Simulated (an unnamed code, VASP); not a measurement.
# Cross-check of Ti16O33 (start site: O_i (4-fold void)) between VASP and the unnamed code, part 2 of 3

One calculation is typed for both programs; each brings its own data sets. How far apart do they land? The cell is taken from a series of runs on this material, whose earlier steps may have relaxed, scaled, displaced or heated it; both programs get it as it stands.

VASP 6.6.1 and the unnamed code.

So far. Step 3 (VASP: single point, PBEsol, pair 1): The run ends at a pressure of -0.64 GPa, with forces up to 0.43 eV/Å.

## Step 4: Side by side

Known differences besides the potentials themselves: VASP starts from the moments at which the unnamed code ended; fixed occupations in the unnamed code, narrow Gaussian smearing in VASP; the cutoff is 420 eV in the unnamed code and 520 eV in VASP (PREC = Accurate, projectors in real space); the unnamed code makes its cores anew for this functional, VASP keeps those of its PBE data sets; site moments are counted in spheres of each program's own size. Total energies have different zeros and are not compared.

The two programs side by side:

| quantity | unnamed code | VASP | difference |
| --- | --- | --- | --- |
| total moment, fixed by the input (μB) | 1.00 | 1.00 | 0.00 |
| moment on O49 (μB) | 0.16 | 0.20 | -0.04 |
| moment on O17 (μB) | 0.15 | 0.19 | -0.04 |
| moment on O24 (μB) | 0.10 | 0.10 | 0.00 |
| moment on O38 (μB) | 0.10 | 0.10 | 0.00 |
| moment on O46 (μB) | 0.08 | 0.08 | 0.00 |

Forces on 7 of the 49 atoms, those with the largest forces and the largest differences (eV/Å; atoms numbered as in POSCAR):

```
atom        unnamed x, y, z            VASP x, y, z
 Ti2   0.002, 0.004, -0.001   0.021, -0.003, -0.032
 Ti3   0.000, 0.000, -0.002   -0.001, -0.011, 0.034
 O17   0.001, 0.001, -0.001    -0.005, 0.428, 0.017
 O20    0.002, 0.002, 0.000    -0.006, 0.002, 0.038
 O21    0.000, 0.000, 0.003    0.000, 0.003, -0.057
 O37    0.000, 0.000, 0.000   -0.001, 0.002, -0.036
 O49  0.000, -0.001, -0.001  -0.009, -0.426, -0.011
```

The forces differ by 52 meV/Å r.m.s., where the r.m.s. force is 0.002 eV/Å in the unnamed code and 0.052 eV/Å in VASP: the atoms lie near their places of rest in the unnamed code, so a percentage would say little (all taken over all components). The cell carries a charge of +1 e against a uniform background, so its pressure also hangs on how the neutralising background is counted, and in a defect's cell a gap may be the spacing between its levels.

## Step 5: unnamed code: single point, PBEsol, pair 2

A single point takes one fixed geometry, so differences don't come from the geometry; what else differs is listed under the comparison.

The cell is taken from a series of runs on this material, whose earlier steps may have relaxed, scaled, displaced or heated it; both programs get it as it stands.

input.yaml

```yaml
crystal:
  checkpoint: "../q0_M2.relax.run"
  host: checkpoint
basis:
  ecutwfc: 420
  xc_grid: 2
hamiltonian:
  xc: pbesol
kpoints:
  mp_grid: { grid: [1, 1, 1], shift: [0.25, 0.25, 0.25] }
magnetization:
  spin_polarized: true
  initial_magnetization: 2
  spin_locking: { lock_magnetization: hard }
scf:
  occupations: { method: fixed }
  max_iter: 100
output:
  forces: true
  eigenvalues: true
  charged_corrections:
    epsilon: [6.85, 6.85, 6.28]
    static_epsilon: [61.3, 61.3, 29.32]
    defect_position: [0.050093, 0.0, 0.409533]
  eigenstates: { localisation: true }
  populations: true
  efg: {}
  band_densities: [{ bands: [v1, v1] }, { bands: [c1, c1] }]
  write_density: true
  write_potential: true
  volumetric_format: npy
checkpoint:
  read: "../q0_M2.relax.run"
  write: "../q0_M2.point.run"
  compress: false
  write_wavefunctions: false
  write_every: 100000
```

On the command line:

```sh
$ dft run input.yaml --threads 4 --pin off --max-ram 6594MiB --backend cpu --events-out ev --progress --plain --runs-dir out
```

Numbers of over 12 decimals in the logs are rounded to 6 here.

The log of the run:

```text
[...]
Crystal: 49 atoms, lattice volume = 543.057 Å³
Basis set: ecut = 420 eV, 10615 PW (Γ), exchange–correlation on 108×108×128 points (8 copies of the dense FFT grid, shifted against one another)
Bands: 245, of which v1, the nominal top of the filled ones, is band 195 counted from 1 (194 counted from 0)
Symmetry: 1 space group operations
[...]
k-points: 1
[...]
7      O      6.6228     0.0027
[...]
45      O      6.5854     0.0855
    46      O      6.6209     0.0110
    47      O      6.6244     0.0036
    48      O      6.4504     0.5353
  spilling = 0.003454 (of n_electrons = 390.000000)
--- Band densities, each state counted as filled ---
  window                                       electrons  max residual (eV)  cut levels
  bands: [v1, v1]                    1.000000 + 1.000000             3.0e-5           0
  bands: [c1, c1]                    1.000000 + 1.000000             2.8e-5           0
[key lines of the parts left out:]
SCF converged after 2 iterations
Magnetization: 2.0000 μB (196.0000 up, 194.0000 down)
```

Wall time 18 s (4 threads of Arm Neoverse V2, shared host).

## Step 6: VASP: single point, PBEsol, pair 2

The same cell, functional and mesh now go to VASP, with its own data sets.

INCAR

```
SYSTEM = Ti16O33
PREC = Accurate
ENCUT = 520
EDIFF = 1E-06
NELM = 200
ISMEAR = 0
SIGMA = 0.01
LREAL = Auto
ALGO = Normal
GGA = PS
NBANDS = 232
ISPIN = 2
MAGMOM = -0 -0.01 -0 -0 -0 -0.01 0 -0 -0 -0.01 -0.01 -0 0 -0.01 -0 -0 0.46 0 0.02 0 -0 0.08 0.01 0.02 0.05 0 0.01 0.01 0 0.09 0.01 0.01 0.33 0 0.01 0 0 0.1 0.01 0.02 0.05 0 0.01 0.01 0 0.07 0.01 0 0.46
LASPH = .TRUE.
LMAXMIX = 4
LORBIT = 11
LWAVE = .FALSE.
LCHARG = .FALSE.
ISIF = 2
ISYM = 0
NUPDOWN = 2
GGA_COMPAT = .FALSE.
NCORE = 2
```

POSCAR

```
Ti16O33
1.0
    7.5375837403      0.0000000000      0.0000000000
    0.0000000000      7.5375837403      0.0000000000
    0.0000000000      0.0000000000      9.5583092196
Ti O
16 33
Direct
    0.0018342948      0.9947324867      0.9986747433
    0.2323763891      0.2439977967      0.4984208127
    0.0020570940      0.2436832705      0.2531905550
    0.2520853993      0.9932247666      0.7492890586
    0.0019233489      0.4941355185      0.9989443597
    0.2546740060      0.7444346696      0.4994273375
    0.0021846009      0.7438083944      0.2479632930
    0.2514971590      0.4930618045      0.7493286362
    0.5016858176      0.9948474294      0.9997490114
    0.7704804886      0.2440782071      0.4984313820
    0.5019555545      0.2449237138      0.2516445731
    0.7517374534      0.9939483378      0.7496506601
    0.5018766025      0.4922696199      0.9994025694
    0.7489253927      0.7433968666      0.4998510808
    0.5025801630      0.7445758735      0.2476925545
    0.7515697299      0.4934571190      0.7495895913
    0.0022394282      0.3705506274      0.4486164337
    0.2523713646      0.9954983151      0.9563132592
    0.0011757948      0.9914333156      0.2011017879
    0.2318123485      0.2436518484      0.7039777339
    0.0015360635      0.2439682939      0.0444261604
    0.2781857268      0.9922937295      0.5436070641
    0.0018316549      0.9879403584      0.7893971808
    0.2531473111      0.2431303716      0.2927500091
    0.0016921749      0.7439475697      0.4608905221
    0.2523097659      0.4924005006      0.9560589227
    0.0029761215      0.4964875843      0.2009060658
    0.2507464743      0.7435385938      0.7075460117
    0.0015501474      0.7441326290      0.0395582137
    0.2790195147      0.4950389614      0.5435884523
    0.0018079588      0.4994361916      0.7892980809
    0.2508447698      0.7442016878      0.2923255897
    0.5018557272      0.2434549520      0.4636053424
    0.7510115765      0.9957831448      0.9561935771
    0.5019263366      0.9939996023      0.2082026256
    0.7720999367      0.2440655981      0.7040969932
    0.5016098377      0.2439737481      0.0443788685
    0.7244853914      0.9929339079      0.5438983655
    0.5016636878      0.0023454062      0.7928565766
    0.7507013542      0.2443373941      0.2926432381
    0.5018911006      0.7439455239      0.4532124644
    0.7511894181      0.4925672351      0.9563862919
    0.5017553058      0.4935195828      0.2083939740
    0.7532285739      0.7441216615      0.7076907967
    0.5015823794      0.7438107244      0.0409908398
    0.7254825518      0.4956644356      0.5438473439
    0.5019308413      0.4859972778      0.7929811582
    0.7530279211      0.7430057688      0.2922303240
    0.0015257761      0.1171847574      0.4489066895
```

KPOINTS

```
Points of the shifted mesh
1
Reciprocal
 0.2500000000  0.2500000000  0.2500000000 1
```

Potentials, in the order of the species: Ti_sv and O (PBE family, release 64).

On the command line:

```sh
$ mpirun -np 8 vasp_std
```

The log of the run:

```text
[banner, memory and clock lines left out]
running    8 mpi-ranks, on    1 nodes
[...]
[... a notice as in an earlier step ...]

 LDA part: xc-table for (Slater+PW92), standard interpolation
 POSCAR, INCAR and KPOINTS ok, starting setup
[...]
entering main loop
       N       E                     dE             d eps       ncg     rms          rms(c)
DAV:   1     0.663771656006E+04    0.66377E+04   -0.18828E+05   928   0.198E+03
DAV:   2     0.100821842709E+04   -0.56295E+04   -0.53922E+04   928   0.630E+02
DAV:   3    -0.435181516421E+03   -0.14434E+04   -0.13977E+04  1136   0.274E+02
DAV:   4    -0.568668542263E+03   -0.13349E+03   -0.13283E+03  1280   0.923E+01
[...]
DAV:  18    -0.451767556913E+03   -0.33839E-05   -0.17471E-05  1264   0.168E-02    0.934E-03
DAV:  19    -0.451767559007E+03   -0.20937E-05   -0.76259E-06  1104   0.923E-03    0.467E-03
DAV:  20    -0.451767559580E+03   -0.57321E-06   -0.13877E-06   656   0.519E-03
   1 F= -.45176756E+03 E0= -.45176756E+03  d E =-.414591E-15  mag=     2.0000
```

Parts of OUTCAR (step 6):

```text
  Total        0.7693463      2.1031977      4.3878525      0.3398197      0.1858093      0.1540075
  in kB        2.2697973      6.2050502     12.9454523      1.0025680      0.5481920      0.4543672
  external PRESSURE =       7.1400999 kB  Pullay stress =       0.0000000 kB

 POSITION                                       TOTAL-FORCE (eV/Angst)
 -----------------------------------------------------------------------------------
      0.01383      7.49788      9.54564        -0.000467     -0.001714     -0.024696
      1.75156      1.83915      4.76406         0.018984     -0.006108      0.001070
      0.01551      1.83678      2.42007        -0.004267      0.007175     -0.016470
      1.90011      7.48651      7.16194        -0.004585      0.014175      0.004585
      0.01450      3.72459      9.54822        -0.003085     -0.006770     -0.016143
      1.91963      5.61124      4.77368        -0.012871     -0.001984     -0.003788
      0.01647      5.60652      2.37011        -0.004983      0.002149      0.014061
      1.89568      3.71649      7.16231        -0.000617     -0.006174      0.005033
      3.78150      7.49875      9.55591         0.000852     -0.013164      0.009264
      5.80756      1.83976      4.76416        -0.026797      0.007053      0.005424
      3.78353      1.84613      2.40530         0.003492     -0.004169      0.008700
      5.66628      7.49197      7.16539        -0.003334     -0.001067      0.002605
      3.78294      3.71052      9.55260        -0.002129      0.014505      0.004501
      5.64509      5.60342      4.77773         0.011312     -0.004148     -0.005135
[...]
-----------------------------------------------------------------------------------
    total drift:                                0.012356     -0.057119     -0.005194

  FREE ENERGIE OF THE ION-ELECTRON SYSTEM (eV)
  ---------------------------------------------------
  free  energy   TOTEN  =      -451.7675595803 eV

  energy  without entropy=     -451.7675595803  energy(sigma->0) =     -451.76755958

 magnetization (x)
# of ion       s       p       d       tot
------------------------------------------
    1       -0.000   0.000  -0.000   0.000
    2       -0.002  -0.002  -0.012  -0.016
    3       -0.001  -0.001  -0.006  -0.008
    4       -0.000  -0.000  -0.003  -0.003
    5       -0.000   0.000  -0.000  -0.000
    6       -0.000  -0.000  -0.010  -0.011
    7        0.000   0.000   0.000   0.000
    8       -0.000   0.000  -0.002  -0.002
    9       -0.000   0.001  -0.001   0.000
   10       -0.002  -0.002  -0.012  -0.016
   11       -0.001  -0.001  -0.012  -0.014
   12       -0.000  -0.000  -0.004  -0.004
   13        0.000   0.001   0.000   0.001
[...]
--------------------------------------------------
tot          0.022   1.744  -0.076   1.690

[... 2 parts as in an earlier step ...]

[... 1 further part left out ...]
[key lines of the parts left out:]
E-fermi :   3.5095
```

The run ends at a pressure of 0.71 GPa, with forces up to 0.066 eV/Å.

## Step 7: Comparison

The two programs side by side:

```csv
quantity,unnamed code,VASP,difference
"total moment, fixed by the input (μB)",2.00,2.00,0.00
moment on O49 (μB),0.46,0.45,+0.02
moment on O17 (μB),0.46,0.44,+0.02
moment on O33 (μB),0.33,0.31,+0.02
moment on O38 (μB),0.10,0.09,0.00
moment on O30 (μB),0.09,0.09,0.00
moment on O22 (μB),0.07,0.07,0.00
moment on O46 (μB),0.07,0.07,0.00
moment on O25 (μB),0.05,0.05,0.00
```

The largest component of a force difference here is 67 meV/Å.

## Step 8: unnamed code: single point, PBEsol, pair 3

With cell and atoms fixed, the geometry can't cause a difference; cores, projectors, grids and the points listed under the comparison can.

The cell is taken from a series of runs on this material, whose earlier steps may have relaxed, scaled, displaced or heated it; both programs get it as it stands.

input.yaml, the sections that differ from step 5:

```yaml
crystal:
  checkpoint: "../qm2_M2.relax.run"
  host: checkpoint
total_charge: -2
output:
  forces: true
  eigenvalues: true
  charged_corrections:
    epsilon: [6.85, 6.85, 6.28]
    static_epsilon: [61.3, 61.3, 29.32]
    defect_position: [0.050093, 0.0, 0.409533]
  eigenstates: { localisation: true }
  populations: true
  efg: {}
checkpoint:
  read: "../qm2_M2.relax.run"
  write: "../qm2_M2.point.run"
  compress: false
  write_wavefunctions: false
  write_every: 100000
# basis, hamiltonian, kpoints, magnetization, scf: as in step 5
```

On the command line:

```sh
$ dft run input.yaml --threads 4 --pin off --max-ram 6594MiB --backend cpu --events-out ev --progress --plain --runs-dir out
```

The log of the run:

```text
[...]
Crystal: 49 atoms, lattice volume = 543.057 Å³
Basis set: ecut = 420 eV, 10615 PW (Γ), exchange–correlation on 108×108×128 points (8 copies of the dense FFT grid, shifted against one another)
Bands: 246, of which v1, the nominal top of the filled ones, is band 196 counted from 1 (195 counted from 0)
Symmetry: 1 space group operations
[...]
k-points: 1
[...]
--- Löwdin populations: 49 sites ---
  site symbol       q [e]    m [muB]
     0     Ti     10.7313     0.0899
     1     Ti     10.7120     0.0077
     2     Ti     10.7121     0.0639
     3     Ti     10.7299     0.0892
     4      O      6.6621     0.0180
     5      O      6.6535    -0.0032
     6      O      6.6304     0.0023
     7      O      6.6462    -0.0042
[...]
45      O      6.6251     0.0014
    46      O      6.6536    -0.0006
    47      O      6.6351    -0.0036
    48      O      6.4821     0.4896
  spilling = 0.003570 (of n_electrons = 392.000000)
[key lines of the parts left out:]
SCF converged after 2 iterations
Magnetization: 2.0000 μB (197.0000 up, 195.0000 down)
```

Wall time 16 s (4 threads of Arm Neoverse V2, shared host).

(Part 2 of 3 ends here.)

[Lines on the potential files, build, host, timing and source positions are cut from VASP's logs without a mark.]

[Logs are printed without paths, hosts, clocks, repeated set-up lines and the standing remarks that a program may print on its own settings, such as how far it seeks lower states.]

[Hosts, paths, dates, database ids (printed as entryN), source tags and the programs' standing remarks are cut or masked in the printed files.]

[VASP runs that did not converge can be left out without a line of their own.]
